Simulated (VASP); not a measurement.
# Ge under a change of volume, part 2 of 2

How do the elastic response and the band edges of Ge follow a change of volume?

VASP 6.6.1, plane waves and PAW; the level of theory is named at each step.

So far. Step 5 (Band edges, r2SCAN): The run ends at a pressure of 1.06 GPa.

**6. Band edges, HSE06**

Short lines in KPOINTS_OPT sample the zone centre along and across the axis, for masses, and the other valleys.

Level: HSE06; plane waves and PAW (Ge_d).

INCAR reads:

```
SYSTEM = Ge
PREC = Accurate
ENCUT = 470
EDIFF = 1E-06
NELM = 100
ISMEAR = 0
SIGMA = 0.02
LREAL = .FALSE.
ALGO = Normal
LHFCALC = .TRUE.
AEXX = 0.25
GGA = PE
HFSCREEN = 0.2
LASPH = .TRUE.
NBANDS = 19
PRECFOCK = Fast
LWAVE = .FALSE.
LCHARG = .FALSE.
KPAR = 4
```

POSCAR reads:

```
Ge
1.0
    0.0000000000      2.8202335014      2.8202335014
    2.8202335014      0.0000000000      2.8202335014
    2.8202335014      2.8202335014      0.0000000000
Ge
2
Direct
    0.0000000000      0.0000000000      0.0000000000
    0.2500000000      0.2500000000      0.2500000000
```

KPOINTS reads:

```
Automatic mesh
0
Gamma
5 5 5
0 0 0
```

KPOINTS_OPT reads:

```
Line mode
6
Line-mode
Reciprocal
  0.00000000   0.00000000   0.00000000
  0.02244271   0.02244271   0.00000000

  0.00000000   0.00000000   0.00000000
  0.00000000  -0.02244271  -0.02244271

  0.31000000   0.31000000   0.00000000
  0.50000000   0.50000000   0.00000000

  0.00000000   0.31000000   0.31000000
  0.00000000   0.50000000   0.50000000

  0.45000000   0.45000000   0.45000000
  0.50000000   0.50000000   0.50000000

  0.45000000   0.00000000   0.00000000
  0.50000000   0.00000000   0.00000000

  0.42500000   0.42500000   0.00000000
  0.42500000   0.44744271   0.02244271

  0.50000000   0.50000000   0.50000000
  0.48413061   0.51586939   0.50000000
```

PAW data sets: Ge_d (PBE family, release 64).

Command:

```console
$ mpirun -np 4 vasp_std
```

The program printed:

```text
[banner, memory and clock lines left out]
running    4 mpi-ranks, on    1 nodes
[...]
LDA part: xc-table for (Slater+PW92), standard interpolation
 found WAVECAR, reading the header
 POSCAR, INCAR and KPOINTS ok, starting setup
[...]
reading WAVECAR
 the WAVECAR file was read successfully
 initial charge from wavefunction
 entering main loop
       N       E                     dE             d eps       ncg     rms          rms(c)
DAV:   1    -0.106397909586E+02   -0.10640E+02   -0.12449E+00   496   0.222E+01    0.104E+00
DAV:   2    -0.106319793110E+02    0.78116E-02   -0.55363E-02   479   0.368E+00    0.746E-01
DAV:   3    -0.106290335084E+02    0.29458E-02   -0.10004E-02   514   0.189E+00    0.506E-01
DAV:   4    -0.106287903593E+02    0.24315E-03   -0.11745E-03   488   0.588E-01    0.316E-01
[...]
DAV:   9    -0.106286936166E+02    0.15476E-05   -0.48378E-07   283   0.500E-03    0.240E-02
DAV:  10    -0.106286924417E+02    0.11749E-05   -0.20730E-07   220   0.356E-03    0.142E-02
DAV:  11    -0.106286918631E+02    0.57853E-06   -0.90816E-08   199   0.239E-03
   1 F= -.10628692E+02 E0= -.10628692E+02  d E =-.810790E-32
 Start KPOINTS_OPT (optional k-point list driver)
k-point batch [1-10\48]
       N       E                     dE             ncg
DAV:   1    -0.235902679440E+04   -0.30134E+04      392
DAV:   2    -0.422439413073E+04   -0.18654E+04      380
DAV:   3    -0.449748334665E+04   -0.27309E+03      437
DAV:   4    -0.451588062212E+04   -0.18397E+02      395
DAV:   5    -0.451620111503E+04   -0.32049E+00      404
DAV:   6    -0.451620850543E+04   -0.73904E-02      418
DAV:   7    -0.451620878762E+04   -0.28219E-03      442
DAV:   8    -0.451620879914E+04   -0.11520E-04      386
DAV:   9    -0.451620879962E+04   -0.48572E-06      244
[...]
k-point batch [41-48\48]
       N       E                     dE             ncg
DAV:   1    -0.356612522376E+03   -0.88935E+04      310
DAV:   2    -0.182153452084E+04   -0.14649E+04      304
DAV:   3    -0.201210894382E+04   -0.19057E+03      319
DAV:   4    -0.202006322588E+04   -0.79543E+01      343
DAV:   5    -0.202022176913E+04   -0.15854E+00      352
DAV:   6    -0.202022589818E+04   -0.41290E-02      352
DAV:   7    -0.202022607675E+04   -0.17856E-03      384
DAV:   8    -0.202022608277E+04   -0.60199E-05      325
DAV:   9    -0.202022608304E+04   -0.27493E-06      237
```

It took 18 min on 4 MPI ranks of AMD EPYC 7R43, shared host; peak memory 1 GiB; 55 min of CPU time.

From OUTCAR (step 6):

```text
 POSITION                                       TOTAL-FORCE (eV/Angst)
 -----------------------------------------------------------------------------------
      0.00000      0.00000      0.00000         0.000000      0.000000     -0.000000
      1.41012      1.41012      1.41012        -0.000000     -0.000000      0.000000
 -----------------------------------------------------------------------------------
    total drift:                               -0.000000     -0.000000     -0.000000

  FREE ENERGIE OF THE ION-ELECTRON SYSTEM (eV)
  ---------------------------------------------------
  free  energy   TOTEN  =       -10.6286918631 eV

  energy  without entropy=      -10.6286918631  energy(sigma->0) =      -10.62869186

[... 1 part as in an earlier step ...]

[... 2 further parts left out ...]
[key lines of the parts left out:]
E-fermi :   4.9227
```

Numbers from this step:

| Item | Value |
| --- | --- |
| energy(sigma→0) of the program | -10.6287 eV |

**7. The whole series**

Hybrid runs start from orbitals of a short PBEsol run, not shown.

The other members went through these steps as far as the tables show, with the same cutoff and, step by step, the same mesh; 41 runs are not shown. The session took 13 core hours (wall time by ranks) on a shared machine.

| volume over the relaxed volume | volume (Å³/atom) | pressure (GPa) | energy above the unstrained row (meV/atom) |
| --- | --- | --- | --- |
| 0.940 | 21.407 | 4.805 | 20.906 |
| 0.955 | 21.748 | 3.405 | 11.644 |
| 0.970 | 22.090 | 2.119 | 5.278 |
| 0.985 | 22.431 | 0.957 | 1.450 |
| 1 | 22.773 | -0.037 | 0.000 |
| 1.015 | 23.114 | -1.013 | 0.640 |
| 1.030 | 23.456 | -1.935 | 3.268 |
| 1.045 | 23.798 | -2.732 | 7.772 |
| 1.060 | 24.139 | -3.480 | 13.916 |

A cubic of the pressure in ln(V/V₀) through all rows has the slope −B at V₀: B = 67 GPa, and its curvature gives B′ = 5.0.

Band edges at TB-mBJ with spin-orbit coupling, counted from the valence-band top at Γ, spin-orbit pairs averaged:

| volume over the relaxed volume | gap (eV) | conduction band at Γ (eV) | Δ or X valley along z (eV) | L valley along [111] (eV) | second valence level below the top (eV) | third valence level below the top (eV) |
| --- | --- | --- | --- | --- | --- | --- |
| 0.940 | 0.793 | 1.201 | 0.833 | 0.793 | 0.000 | 0.284 |
| 0.955 | 0.745 | 1.050 | 0.860 | 0.745 | 0.000 | 0.282 |
| 0.970 | 0.699 | 0.904 | 0.887 | 0.699 | 0.000 | 0.279 |
| 0.985 | 0.655 | 0.761 | 0.913 | 0.655 | 0.000 | 0.277 |
| 1 | 0.613 | 0.623 | 0.940 | 0.613 | 0.000 | 0.274 |
| 1.015 | 0.487 | 0.487 | 0.966 | 0.572 | 0.000 | 0.272 |
| 1.030 | 0.354 | 0.354 | 0.989 | 0.532 | 0.000 | 0.269 |
| 1.045 | 0.224 | 0.224 | 1.011 | 0.493 | 0.000 | 0.267 |
| 1.060 | 0.098 | 0.098 | 1.033 | 0.456 | 0.000 | 0.265 |

Band edges at r2SCAN, counted from the valence-band top at Γ:

| volume over the relaxed volume | gap (eV) | conduction band at Γ (eV) | Δ or X valley along z (eV) | L valley along [111] (eV) | second valence level below the top (eV) | third valence level below the top (eV) |
| --- | --- | --- | --- | --- | --- | --- |
| 0.940 | 0.635 | 0.954 | 0.690 | 0.635 | 0.000 | 0.000 |
| 0.955 | 0.579 | 0.796 | 0.713 | 0.579 | 0.000 | 0.000 |
| 0.970 | 0.525 | 0.642 | 0.734 | 0.525 | 0.000 | 0.000 |
| 0.985 | 0.473 | 0.493 | 0.755 | 0.473 | 0.000 | 0.000 |
| 1 | 0.347 | 0.347 | 0.775 | 0.423 | 0.000 | 0.000 |
| 1.015 | 0.205 | 0.205 | 0.793 | 0.374 | 0.000 | 0.000 |
| 1.030 | 0.066 | 0.066 | 0.811 | 0.327 | 0.000 | 0.000 |

Band edges at HSE06, counted from the valence-band top at Γ, with one row partly withheld:

| volume over the relaxed volume | gap (eV) | conduction band at Γ (eV) | Δ or X valley along z (eV) | L valley along [111] (eV) | second valence level below the top (eV) | third valence level below the top (eV) |
| --- | --- | --- | --- | --- | --- | --- |
| 0.940 | 1.016 | 1.522 | 1.016 | 1.063 | 0.000 | 0.000 |
| 0.955 | 1.002 | 1.351 | 1.039 | 1.002 | 0.000 | 0.000 |
| 0.970 | 0.943 | 1.185 | 1.060 | 0.943 | 0.000 | 0.000 |
| 0.985 | 0.885 | 1.022 | 1.081 | 0.885 | 0.000 | 0.000 |
| 1 | 0.829 | 0.863 | 1.099 | 0.829 | 0.000 | 0.000 |
| 1.015 | 0.708 | 0.708 | 1.117 | 0.774 | 0.000 | 0.000 |
| 1.030 | ? | ? | 1.134 | 0.722 | 0.000 | 0.000 |
| 1.045 | 0.407 | 0.407 | 1.150 | 0.670 | 0.000 | 0.000 |
| 1.060 | 0.262 | 0.262 | 1.164 | 0.620 | 0.000 | 0.000 |

Conduction masses, in electron masses (the axis is [001]):

| volume over the relaxed volume | Δz mass, longitudinal | Δz mass, transverse, at 0.85 of Γ–X | L [111] mass, longitudinal | L [111] mass, transverse along [1-10] |
| --- | --- | --- | --- | --- |
| 0.940 | 0.847 | 0.178 | 1.598 | 0.088 |
| 0.955 | 0.877 | 0.179 | 1.577 | 0.087 |
| 0.970 | 0.877 | 0.180 | 1.599 | 0.086 |
| 0.985 | 0.875 | 0.183 | 1.576 | 0.084 |
| 1 | 0.875 | 0.184 | 1.580 | 0.083 |
| 1.015 | 0.875 | 0.185 | 1.569 | 0.082 |
| 1.030 | 0.878 | 0.186 | 1.539 | 0.081 |
| 1.045 | 0.877 | 0.187 | 1.558 | 0.080 |
| 1.060 | 0.878 | 0.187 | 1.564 | 0.078 |

**8. A fit to the known rows**

The quantity to fit is the conduction level at Γ above the mean of the three top valence levels at HSE06: 1.522, 1.351, 1.185, 1.022, 0.863, 0.708, 0.407, 0.262 eV in the rows shown.

Fitting a parabola to the 8 known rows (u: logarithm of the volume ratio) gives E = 2.736 u² − 10.47 u + 0.8632 in eV; the residuals are 6.2e-5 eV r.m.s.

At u = 0.02956 this predicts 0.5560 eV.

**9. Prediction against calculation**

The calculation gives 0.5560 eV, so the prediction is right to the last digit shown.

**10. What came out**

```
bulk modulus                                                                                 : 67 GPa
gap of the unstrained cell, TB-mBJ with spin-orbit coupling                                  : 0.61 eV
gap of the unstrained cell, r2SCAN                                                           : 0.35 eV
gap of the unstrained cell, HSE06                                                            : 0.83 eV
dE/d ln V of the conduction level at Γ above the mean of the three top valence levels, HSE06 : -10.47 eV
error of the predicted row                                                                   : 0.0 meV
```

**Reading.** The slope of the energy gives 0.17 GPa at the relaxed volume where the pressure column has -0.04 GPa, a mark of the finite basis. At TB-mBJ with spin-orbit coupling the lowest conduction valley is in turn L, Γ from the first row to the last, and the gap runs between 0.10 and 0.79 eV. At zero strain Γ and L lie only 10 meV apart here, so their order is sensitive to the level and the lattice constant. At r2SCAN the lowest conduction valley is in turn L, Γ from the first row to the last, and the gap runs between 0.07 and 0.63 eV. At zero strain this level puts Γ lowest, whereas real Ge has its minimum at L, so crossings are misplaced. At zero strain Γ and L lie only 76 meV apart here, so their order is sensitive to the level and the lattice constant. At HSE06 the lowest conduction valley is in turn Δ or X, L, Γ from the first row to the last, and the gap runs between 0.26 and 1.02 eV. At zero strain Γ and L lie only 34 meV apart here, so their order is sensitive to the level and the lattice constant. At r2SCAN the gap falls under 0.05 eV in some or all rows, where bands may have changed order, so 2 rows at and beyond those points are left out of its table. The gap at PBEsol is under 0.05 eV in some or all rows and is left out; the elastic columns come from such cells and can be uneven. Hole masses are left out throughout, since the top bands are degenerate or cross in many series; of conduction masses, those of the Γ, L and (for Si and Ge under (001) strain) Δ valleys are kept where they change by under an eighth between rows. A measured gap of unstrained Ge is 0.74 eV (arxiv:cond-mat/0503738, indirect gap, 4.2 K); the static gaps here belong to the lattice relaxed at PBEsol. TB-mBJ is a potential fitted for gaps; it has no energy functional, so its total energies and forces mean nothing, and its bands tend to come out too narrow. r2SCAN opens gaps somewhat over GGA but leaves them below measured values as a rule. HSE06 ran on a coarser mesh than the semilocal levels. Spin-orbit coupling is left out at r2SCAN and HSE06, so the valence splittings there lack it. Δ or X levels are the lowest on their line, refined by a parabola unless they lie at X; the gap is read from all points sampled and can differ from the lowest valley by some meV, or by tens of meV where strain moves the valence top off Γ. Temperature, zero-point motion and excitons are left out.

[Lines on the potential files, build, host, timing and source positions are cut from VASP's logs without a mark.]

[Logs are printed without paths, hosts, clocks, repeated set-up lines and the standing remarks that a program may print on its own settings, such as how far it seeks lower states.]

[Hosts, paths, dates, database ids (printed as entryN), source tags and the programs' standing remarks are cut or masked in the printed files.]

[In band tables of VASP the shares of atoms and orbitals are scaled to a sum of 1 inside the atoms' spheres.]
